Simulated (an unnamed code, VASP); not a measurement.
**Cross-check of Ga2O3 (partly crystallised Ga2O3) between VASP and the unnamed code**

Wanted: the spread between two codes on one cell, functional and k mesh. Of the first pair: The structure shown is the start of the unnamed-code relaxation below; VASP solves that cell, so the two are compared at the walk's first step.

Calculated with the unnamed code; plane waves, with VASP 6.6.1 beside it; PBE.

### 1. The structure

The cell holds 95 atoms: 38 Ga and 57 O. Cell: a = 10.465 Å, b = 10.465 Å, c = 10.465 Å, α = 90.0°, β = 90.0°, γ = 90.0°. As first built, before any earlier steps moved the atoms or strained the cell (in the runner's words): 95 atoms (38 Fe, 57 O) placed at random at 4.44 g/cm^3, melted at 5000 K for 10 ps at fixed volume with the Morse and Coulomb pair potential with partial charges (Pedone, Malavasi, Menziani, Cormack and Segre, J. Phys. Chem. B 110, 11780 (2006)). Quenched from 5000 K to 300 K at 50 K/ps and fixed volume, held 5 ps, then minimised at fixed cell. Then Fe was replaced by Ga and the cell scaled by 1.003 (the potential has no terms for the new elements, so the cell is a start for a DFT relaxation).

### 2. The unnamed code: relaxation, PBE

The unnamed code runs on its default PAW (the set named soft_2) files.

The two programs are compared at the cell with which this relaxation starts, whose forces are those of its first step.

input.yaml

```yaml
crystal:
  lattice:
    - [10.4647, 0.0, 0.0]
    - [0.0, 10.4647, 0.0]
    - [0.0, 0.0, 10.4647]
  atoms:
    - { symbol: Ga, position: [0.86515, 0.15691, 0.88772] }
    - { symbol: Ga, position: [0.09, 0.96006, 0.76854] }
    - { symbol: Ga, position: [0.7103, 0.30106, 0.13559] }
    - { symbol: Ga, position: [0.88593, 0.98867, 0.1969] }
    - { symbol: Ga, position: [0.58388, 0.81486, 0.7966] }
    - { symbol: Ga, position: [0.1698, 0.22172, 0.31882] }
    - { symbol: Ga, position: [0.14766, 0.01842, 0.04253] }
    - { symbol: Ga, position: [0.47062, 0.33521, 0.91334] }
    - { symbol: Ga, position: [0.34786, 0.66106, 0.41004] }
    - { symbol: Ga, position: [0.3456, 0.9876, 0.3275] }
    - { symbol: Ga, position: [0.12533, 0.18838, 0.57718] }
    - { symbol: Ga, position: [0.99838, 0.68833, 0.68152] }
    - { symbol: Ga, position: [0.81568, 0.29867, 0.39676] }
    - { symbol: Ga, position: [0.10546, 0.74827, 0.2212] }
    - { symbol: Ga, position: [0.7402, 0.63401, 0.50193] }
    - { symbol: Ga, position: [0.3872, 0.04524, 0.79622] }
    - { symbol: Ga, position: [0.18702, 0.26522, 0.85741] }
    - { symbol: Ga, position: [0.85947, 0.82009, 0.98015] }
    - { symbol: Ga, position: [0.63125, 0.10343, 0.34766] }
    - { symbol: Ga, position: [0.04648, 0.49555, 0.37778] }
    - { symbol: Ga, position: [0.26127, 0.49615, 0.16187] }
    - { symbol: Ga, position: [0.75066, 0.54505, 0.90743] }
    - { symbol: Ga, position: [0.36504, 0.7969, 0.00899] }
    - { symbol: Ga, position: [0.21608, 0.46425, 0.6442] }
    - { symbol: Ga, position: [0.63745, 0.24461, 0.65411] }
    - { symbol: Ga, position: [0.43945, 0.32578, 0.40813] }
    - { symbol: Ga, position: [0.53621, 0.9146, 0.53929] }
    - { symbol: Ga, position: [0.82207, 0.95261, 0.5389] }
    - { symbol: Ga, position: [0.81797, 0.61044, 0.19564] }
    - { symbol: Ga, position: [0.08959, 0.92091, 0.47239] }
[... 59 atom lines left out ...]
    - { symbol: O, position: [0.40639, 0.45001, 0.0637] }
    - { symbol: O, position: [0.31383, 0.16577, 0.95829] }
    - { symbol: O, position: [0.42733, 0.69622, 0.84214] }
    - { symbol: O, position: [0.91874, 0.61906, 0.03181] }
    - { symbol: O, position: [0.47781, 0.07733, 0.46065] }
    - { symbol: O, position: [0.34688, 0.1937, 0.26269] }
kpoints:
  mp_grid: { grid: [1, 1, 1] }
hamiltonian:
  xc: pbe
scf:
  occupations: { method: fixed }
output:
  forces: true
relax:
  f_tol: 0.05
  max_steps: 150
  cell: {}
```

On the command line:

```bash
$ dft run input.yaml --threads 4 --pin off --max-ram 12288MiB --backend cpu --events-out ev --progress --plain --runs-dir out
```

Numbers of over 12 decimals in the logs are rounded to 6 here.

The log of the run:

```text
Engine: dft, x86_64-unknown-linux-gnu
Pseudopotentials: kind: paw
Pseudopotential: Ga, paw, valence charge 13, recommended cutoff 420 eV (normal), Ga.paw
Pseudopotential: O, paw, valence charge 6, recommended cutoff 420 eV (normal), O.paw
Functional definition: PBE
  parameter kappa = 0.804
  parameter beta = 0.066725
  exchange = pbe_x(kappa = kappa, mu = beta*pi^2/3)
  correlation = pbe_c(beta = beta)
Crystal: 95 atoms, lattice volume = 1145.989 Å³
Basis set: ecut = 420 eV, 22335 PW (Γ), exchange–correlation on 144×144×144 points (8 copies of the dense FFT grid, shifted against one another)
Bands: 513, of which v1, the nominal top of the filled ones, is band 418 counted from 1 (417 counted from 0)
Symmetry: 1 space group operations
Space group: P1 (ITA 1), of the structure as read, at distance tolerance 1.0e-4 Å
k-points: 1
Non-local potential: Ga, projectors of the file, l = 0: 2, l = 1: 2, l = 2: 3, l = 3: 1
Non-local potential: O, projectors of the file, l = 0: 2, l = 1: 2, l = 2: 1
PAW form: soft (Blöchl's): semilocal exchange-correlation on the pseudo side does not see the compensation charge
PAW one-centre angular grid: Ga, 590 points (default); XC on 64 Gauss nodes
PAW one-centre angular grid: O, 110 points (default); XC on 64 Gauss nodes
Initial density: superposition of atomic densities (neutral atoms: chi_scale 0, normalization atom), corrected by the library's trained network
Initial wavefunctions: pseudopotential atomic-orbital guess
Functional: x = pbe(κ = 0.804, μ = 0.219515), c = pbe(β = 0.066725)
SCF iter   1: F=—  HF=-176110.865155 eV  |F-HF|=—  |Δ(HF+E_count)|=         —  Δρ=2.66e-3  dr2=8.12e-2  ethr=1.77e-3  ⟨swp⟩=5.0  Hψ=1388  notcnv=0  defer=92
preconditioner: auto → Resta (q_TF=auto, 2.589 Å⁻¹)  ε∞=4.7  [insulator: Δε(μ)=0.624 eV  Ē_g=16.510 eV  n_scr=340 (ndim 8)  ℏωp=31.7 eV  f_vac=0.068  ε∞_Penn≈4.7]
SCF iter   2: F=—  HF=-176110.856801 eV  |F-HF|=—  |Δ(HF+E_count)|=   8.35e-3  Δρ=1.52e-3  dr2=1.72e-2  ethr=9.72e-6  ⟨swp⟩=2.0  Hψ=978  notcnv=0  defer=93
SCF iter   3: F=—  HF=-176110.857336 eV  |F-HF|=—  |Δ(HF+E_count)|=   5.35e-4  Δρ=6.57e-4  dr2=6.06e-3  ethr=2.06e-6  ⟨swp⟩=2.0  Hψ=803  notcnv=0  defer=93
SCF iter   4: F=—  HF=-176110.857445 eV  |F-HF|=—  |Δ(HF+E_count)|=   1.09e-4  Δρ=2.13e-4  dr2=5.14e-4  ethr=7.24e-7  ⟨swp⟩=2.0  Hψ=799  notcnv=0  defer=93
SCF iter   5: F=—  HF=-176110.857466 eV  |F-HF|=—  |Δ(HF+E_count)|=   2.02e-5  Δρ=1.22e-4  dr2=1.70e-4  ethr=6.15e-8  ⟨swp⟩=2.0  Hψ=835  notcnv=0  defer=88
SCF iter   6: F=—  HF=-176110.857480 eV  |F-HF|=—  |Δ(HF+E_count)|=   1.42e-5  Δρ=4.54e-5  dr2=2.79e-5  ethr=2.03e-8  ⟨swp⟩=2.0  Hψ=788  notcnv=0  defer=88
SCF iter   7: F=—  HF=-176110.859331 eV  |F-HF|=—  |Δ(HF+E_count)|=   1.85e-3  Δρ=2.04e-5  dr2=5.46e-6  ethr=3.34e-9  ⟨swp⟩=2.0  Hψ=843  notcnv=0  defer=88
SCF iter   8: F=—  HF=-176110.859334 eV  |F-HF|=—  |Δ(HF+E_count)|=   2.39e-6  Δρ=7.63e-6  dr2=7.95e-7  ethr=6.54e-10  ⟨swp⟩=2.0  Hψ=801  notcnv=0  defer=88
SCF iter   9: F=—  HF=-176110.859334 eV  |F-HF|=—  |Δ(HF+E_count)|=   4.77e-7  Δρ=4.99e-6  dr2=2.92e-7  ethr=9.51e-11  ⟨swp⟩=2.0  Hψ=836  notcnv=0  defer=88
SCF iter  10: F=-176110.859334 eV  HF=-176110.859334 eV  |F-HF|=1.66e-8  |Δ(HF+E_count)|=   7.15e-8  Δρ=1.38e-6  dr2=2.33e-8  ethr=1.20e-11  ⟨swp⟩=2.0  Hψ=1735  notcnv=0
SCF 1 converged in 10 iterations: F = -176110.859334 eV  dr2 = 2.33e-8
  greatest PAW one-centre occupation: 0.998 electrons in one spin orbital (limit 2), on the Ga atom at site 18 (counted from 0), in its partial waves of l = 2
relax step   1: F+E_penalty+E_count = -176110.85933435 eV  Δ(F+E_penalty+E_count) = +0.000e0 eV  max|allowed force component| = 1.181e0 eV/Å  Δτ_max = 0.0000 Å  P = -15.036 GPa  Ω = 1145.989 Å³  (10 SCF iters, dr2 threshold 1.00e-7 eV, accepted)
Crystal: 95 atoms, lattice volume = 1060.062 Å³
Basis set: ecut = 420 eV, 20685 PW (Γ), exchange–correlation on 144×144×144 points (8 copies of the dense FFT grid, shifted against one another)
Initial density: handed on by an earlier stage of this run
Initial wavefunctions: those handed on with the density
iter 1 solved again at ethr=2.22e-4 eV; its pass at ethr=3.10e-3 eV (dr2=1.85e0 eV) is discarded
SCF iter   1: F=—  HF=-176118.165805 eV  |F-HF|=—  |Δ(HF+E_count)|=         —  Δρ=2.05e-2  dr2=1.85e0  ethr=2.22e-4  ⟨swp⟩=1.0  Hψ=2227  notcnv=0  defer=88
preconditioner: auto → Resta (q_TF=auto, 2.622 Å⁻¹)  ε∞=4.7  [insulator: Δε(μ)=1.267 eV  Ē_g=17.207 eV  n_scr=326 (ndim 8)  ℏωp=33.0 eV  f_vac=0.046  ε∞_Penn≈4.7]
SCF iter   2: F=—  HF=-176117.713380 eV  |F-HF|=—  |Δ(HF+E_count)|=   4.52e-1  Δρ=9.25e-3  dr2=3.37e-1  ethr=2.22e-4  ⟨swp⟩=2.0  Hψ=763  notcnv=0  defer=93
SCF iter   3: F=—  HF=-176117.679024 eV  |F-HF|=—  |Δ(HF+E_count)|=   3.44e-2  Δρ=2.78e-3  dr2=5.93e-2  ethr=4.03e-5  ⟨swp⟩=3.0  Hψ=793  notcnv=0  defer=93
SCF iter   4: F=—  HF=-176117.683147 eV  |F-HF|=—  |Δ(HF+E_count)|=   4.12e-3  Δρ=9.75e-4  dr2=1.13e-2  ethr=7.10e-6  ⟨swp⟩=3.0  Hψ=818  notcnv=0  defer=93
[...]
atom  90  O      0.00011947     0.00723075     0.00499973
  atom  91  O     -0.01153268    -0.00456323    -0.00717751
  atom  92  O     -0.01045162     0.00540383    -0.02299166
  atom  93  O     -0.00711347     0.00918338    -0.00108798
  atom  94  O      0.02358994     0.00221010     0.01095416
  atom  95  O      0.00047316     0.01380201    -0.00495693
  max |Σ_I F_I| component: 7.59e-6 eV/Å
--- Stress (GPa, compression-positive) ---
       -0.027569      -0.018664       0.014636
       -0.018664       0.000018      -0.015438
        0.014636      -0.015438       0.015166
  P = ⅓ Tr σ = -0.0041 GPa (-0.041 kbar)
--- Relaxed structure (26 steps of the walk, 24 accepted, 2 SCFs on fresh bases) ---
  F+E_penalty+E_count = -176121.21333029 eV   max|allowed force component| = 3.366e-2 eV/Å   (the final SCF, on the basis selected at the relaxed cell)
  cell:  # Å, volume = 1059.0322 Å³
    - [10.474676, -0.363801, 0.414024]
    - [-0.363801, 9.990994, -0.052356]
    - [0.414024, -0.052356, 10.148843]
  atoms:
    - { symbol: Ga, position: [0.863934, 0.150013, 0.849099] }
    - { symbol: Ga, position: [0.065153, 0.980862, 0.770456] }
    - { symbol: Ga, position: [0.717250, 0.312935, 0.120395] }
    - { symbol: Ga, position: [0.918184, 0.963771, 0.239669] }
    - { symbol: Ga, position: [0.578160, 0.791284, 0.784492] }
    - { symbol: Ga, position: [0.193961, 0.217050, 0.289770] }
    - { symbol: Ga, position: [0.180242, 0.014243, 0.038146] }
    - { symbol: Ga, position: [0.462003, 0.292380, 0.930599] }
    - { symbol: Ga, position: [0.378624, 0.625738, 0.417758] }
    - { symbol: Ga, position: [0.390564, 1.000347, 0.282085] }
    - { symbol: Ga, position: [0.112895, 0.238463, 0.572856] }
    - { symbol: Ga, position: [0.970831, 0.703216, 0.695171] }
    - { symbol: Ga, position: [0.813750, 0.310583, 0.401002] }
    - { symbol: Ga, position: [0.149954, 0.756942, 0.232873] }
    - { symbol: Ga, position: [0.723999, 0.624899, 0.518248] }
    - { symbol: Ga, position: [0.349742, 0.062094, 0.769671] }
    - { symbol: Ga, position: [0.172231, 0.272136, 0.850246] }
    - { symbol: Ga, position: [0.826162, 0.821212, 0.972863] }
    - { symbol: Ga, position: [0.664924, 0.086420, 0.340434] }
    - { symbol: Ga, position: [0.089941, 0.494900, 0.404322] }
    - { symbol: Ga, position: [0.237677, 0.488089, 0.128671] }
    - { symbol: Ga, position: [0.711293, 0.534237, 0.886620] }
    - { symbol: Ga, position: [0.401464, 0.794061, 0.018006] }
    - { symbol: Ga, position: [0.186437, 0.495279, 0.662376] }
[...]
- { symbol: Ga, position: [0.518339, 0.529745, 0.154663] }
    - { symbol: Ga, position: [0.279022, 0.769090, 0.738673] }
    - { symbol: Ga, position: [0.067093, 0.597888, 0.961037] }
    - { symbol: Ga, position: [0.609732, 0.034129, 0.017586] }
    - { symbol: Ga, position: [0.991274, 0.290940, 0.117026] }
    - { symbol: Ga, position: [0.896760, 0.407849, 0.654554] }
    - { symbol: Ga, position: [0.461165, 0.492325, 0.692509] }
    - { symbol: Ga, position: [0.633091, 0.799308, 0.265700] }
    - { symbol: O, position: [0.961987, 0.825608, 0.845713] }
    - { symbol: O, position: [0.795880, 0.837180, 0.158995] }
    - { symbol: O, position: [0.038126, 0.122005, 0.903040] }
    - { symbol: O, position: [0.055088, 0.342253, 0.726576] }
    - { symbol: O, position: [0.502020, 0.170025, 0.775522] }
    - { symbol: O, position: [0.208339, 0.664801, 0.067748] }
    - { symbol: O, position: [0.639298, 0.276640, 0.297769] }
    - { symbol: O, position: [0.698788, 0.915639, 0.410228] }
    - { symbol: O, position: [0.146966, 0.117750, 0.439567] }
    - { symbol: O, position: [0.381637, 0.911541, 0.656725] }
    - { symbol: O, position: [0.300896, 0.413991, 0.771850] }
    - { symbol: O, position: [0.218108, 0.389561, 0.496341] }
    - { symbol: O, position: [0.204806, 0.136837, 0.696244] }
    - { symbol: O, position: [0.323680, 0.938365, 0.115084] }
    - { symbol: O, position: [0.645087, 0.924839, 0.662250] }
    - { symbol: O, position: [0.581960, 0.640884, 0.643448] }
    - { symbol: O, position: [0.724979, 0.167056, 0.506369] }
    - { symbol: O, position: [0.241185, 0.875623, 0.352196] }
    - { symbol: O, position: [0.772665, 0.00442067, 0.942992] }
    - { symbol: O, position: [0.778718, 0.274094, 0.748255] }
    - { symbol: O, position: [0.715869, 0.639699, 0.329687] }
    - { symbol: O, position: [0.470475, 0.485910, 0.332679] }
    - { symbol: O, position: [0.125633, 0.378891, 0.248920] }
    - { symbol: O, position: [0.505866, 0.712348, 0.139108] }
[...]
- { symbol: O, position: [0.857786, 0.274295, 0.00424321] }
    - { symbol: O, position: [0.572275, -0.017472, 0.199117] }
    - { symbol: O, position: [0.394041, 0.428358, 0.067186] }
    - { symbol: O, position: [0.299637, 0.182752, 0.939900] }
    - { symbol: O, position: [0.405583, 0.704576, 0.848739] }
    - { symbol: O, position: [0.910271, 0.632150, 0.040174] }
    - { symbol: O, position: [0.484295, 0.062911, 0.432771] }
    - { symbol: O, position: [0.367378, 0.198391, 0.275553] }
```

Elapsed: 11 min, on 4 threads of Intel Xeon at 2.80GHz (Skylake/Cascade Lake), shared host; peak memory 1.8 GiB.

The column dr2 measures how far the density is from self-consistency, as an energy; F and HF (Harris–Foulkes) agree once it is small.

### 3. VASP: single point, PBE, start cell, pair 1

The same cell, functional and mesh now go to VASP, with its own data sets.

Lines of VASP's logs that name or quote its potential files are left out.

INCAR

```
SYSTEM = Ga2O3
PREC = Accurate
ENCUT = 520
EDIFF = 1E-06
NELM = 120
ISMEAR = 0
SIGMA = 0.01
LREAL = Auto
ALGO = Normal
GGA = PE
NBANDS = 488
LORBIT = 11
LWAVE = .FALSE.
LCHARG = .FALSE.
ISIF = 2
LASPH = .TRUE.
GGA_COMPAT = .FALSE.
EFERMI = MIDGAP
NCORE = 2
```

POSCAR

```
Ga2O3
1.0
   10.4647000000      0.0000000000      0.0000000000
    0.0000000000     10.4647000000      0.0000000000
    0.0000000000      0.0000000000     10.4647000000
Ga O
38 57
Direct
    0.8651466358      0.1569084637      0.8877177559
    0.0899978021      0.9600561889      0.7685361262
    0.7103022542      0.3010597533      0.1355891712
    0.8859307959      0.9886666603      0.1969000545
    0.5838772253      0.8148633023      0.7966019093
    0.1697994209      0.2217168194      0.3188242377
    0.1476583180      0.0184238440      0.0425334697
    0.4706202758      0.3352126673      0.9133372194
    0.3478647262      0.6610605177      0.4100356436
    0.3455999694      0.9875963955      0.3275010273
    0.1253260963      0.1883761599      0.5771785144
    0.9983754909      0.6883331581      0.6815197760
    0.8156755569      0.2986707693      0.3967624490
    0.1054593060      0.7482679867      0.2212007989
    0.7402027770      0.6340076639      0.5019255210
    0.3871969574      0.0452377995      0.7962196718
    0.1870192170      0.2652154386      0.8574063279
    0.8594704100      0.8200903992      0.9801523216
    0.6312459985      0.1034334477      0.3476640515
    0.0464800711      0.4955517119      0.3777843608
    0.2612688371      0.4961537359      0.1618679943
    0.7506569706      0.5450514587      0.9074316512
    0.3650367426      0.7968981433      0.0089921355
    0.2160788174      0.4642464667      0.6442038472
    0.6374478007      0.2446128413      0.6541133525
    0.4394488136      0.3257809588      0.4081340124
    0.5362122182      0.9145986029      0.5392892295
    0.8220684778      0.9526121150      0.5388974361
    0.8179689814      0.6104427265      0.1956386710
    0.0895868969      0.9209055205      0.4723881239
[... 59 atom lines left out ...]
    0.4063852762      0.4500081225      0.0636998672
    0.3138264833      0.1657668161      0.9582883408
    0.4273318872      0.6962168051      0.8421359427
    0.9187363231      0.6190621805      0.0318117098
    0.4778063394      0.0773266314      0.4606534349
    0.3468804648      0.1936988160      0.2626926716
```

KPOINTS

```
Automatic mesh
0
Gamma
1 1 1
0 0 0
```

PAW data sets: Ga_d and O (PBE family, release 64).

On the command line:

```bash
$ mpirun -np 8 vasp_gam
```

The log of the run:

```text
[banner, memory and clock lines left out]
running    8 mpi-ranks, on    1 nodes
[...]
LDA part: xc-table for (Slater+PW92), standard interpolation
 POSCAR, INCAR and KPOINTS ok, starting setup
[...]
entering main loop
       N       E                     dE             d eps       ncg     rms          rms(c)
DAV:   1     0.238658602826E+05    0.23866E+05   -0.29680E+05   976   0.353E+03
DAV:   2     0.572187163270E+04   -0.18144E+05   -0.17289E+05   976   0.103E+03
DAV:   3     0.289011600292E+03   -0.54329E+04   -0.51436E+04  1216   0.383E+02
DAV:   4    -0.542386404727E+03   -0.83140E+03   -0.80238E+03  1136   0.152E+02
[...]
DAV:  19    -0.547416705332E+03   -0.46325E-06   -0.17543E-05   880   0.230E-02    0.254E-03
DAV:  20    -0.547416706686E+03   -0.13535E-05   -0.17125E-05   832   0.136E-02    0.251E-03
DAV:  21    -0.547416706762E+03   -0.76514E-07   -0.33913E-06   776   0.114E-02
   1 F= -.54741671E+03 E0= -.54741671E+03  d E =0.000000E+00
```

OUTCAR, selected parts (step 3):

```text
  FREE ENERGIE OF THE ION-ELECTRON SYSTEM (eV)
  ---------------------------------------------------
  free  energy   TOTEN  =      -547.4167067623 eV

  energy  without entropy=     -547.4167067623  energy(sigma->0) =     -547.41670676
```

The run ends at a pressure of -14.45 GPa, with forces up to 1.4 eV/Å.

### 4. Side by side

Known differences besides the potentials themselves: fixed occupations in the unnamed code, narrow Gaussian smearing in VASP; the cutoff is 420 eV in the unnamed code and 520 eV in VASP (PREC = Accurate, projectors in real space). Total energies have different zeros and are not compared.

Forces on 9 of the 95 atoms, those with the largest forces and the largest differences (eV/Å; atoms numbered as in POSCAR):

| atom | unnamed code x, y, z | VASP x, y, z |
| --- | --- | --- |
| Ga15 | -0.125, -0.158, 0.909 | -0.124, -0.155, 0.906 |
| Ga18 | -0.204, 0.256, -0.968 | -0.197, 0.241, -0.960 |
| Ga22 | -0.169, 1.063, -0.786 | -0.157, 1.042, -0.785 |
| Ga31 | -1.030, 0.283, -0.461 | -1.018, 0.280, -0.445 |
| Ga37 | 1.181, -0.068, -0.859 | 1.154, -0.064, -0.834 |
| O92 | -0.116, 0.414, -0.027 | -0.103, 0.364, -0.018 |
| O93 | -0.720, 0.180, -0.755 | -0.730, 0.183, -0.744 |
| O94 | -0.253, -0.798, -0.453 | -0.285, -0.745, -0.431 |
| O95 | -0.221, -0.133, 0.663 | -0.170, -0.129, 0.628 |

The forces differ by 16 meV/Å r.m.s., which is 4.8 % of the r.m.s. force of 0.327 eV/Å (both taken over all components).

### 5. The unnamed code: relaxation, PBE

This run makes the geometry at which the two programs are then compared. The cell compared in this pair holds 1059.03 Å³, against 1145.99 Å³ for the pair before.

The structure compared here is the end of the unnamed-code relaxation.

This is the run of step 2 again, met here at its other cell.

(Part 1 of 2 ends here.)

[Lines on the potential files, build, host, timing and source positions are cut from VASP's logs without a mark.]

[Logs are printed without paths, hosts, clocks, repeated set-up lines and the standing remarks that a program may print on its own settings, such as how far it seeks lower states.]

[Hosts, paths, dates, database ids (printed as entryN), source tags and the programs' standing remarks are cut or masked in the printed files.]

[VASP runs that did not converge can be left out without a line of their own.]
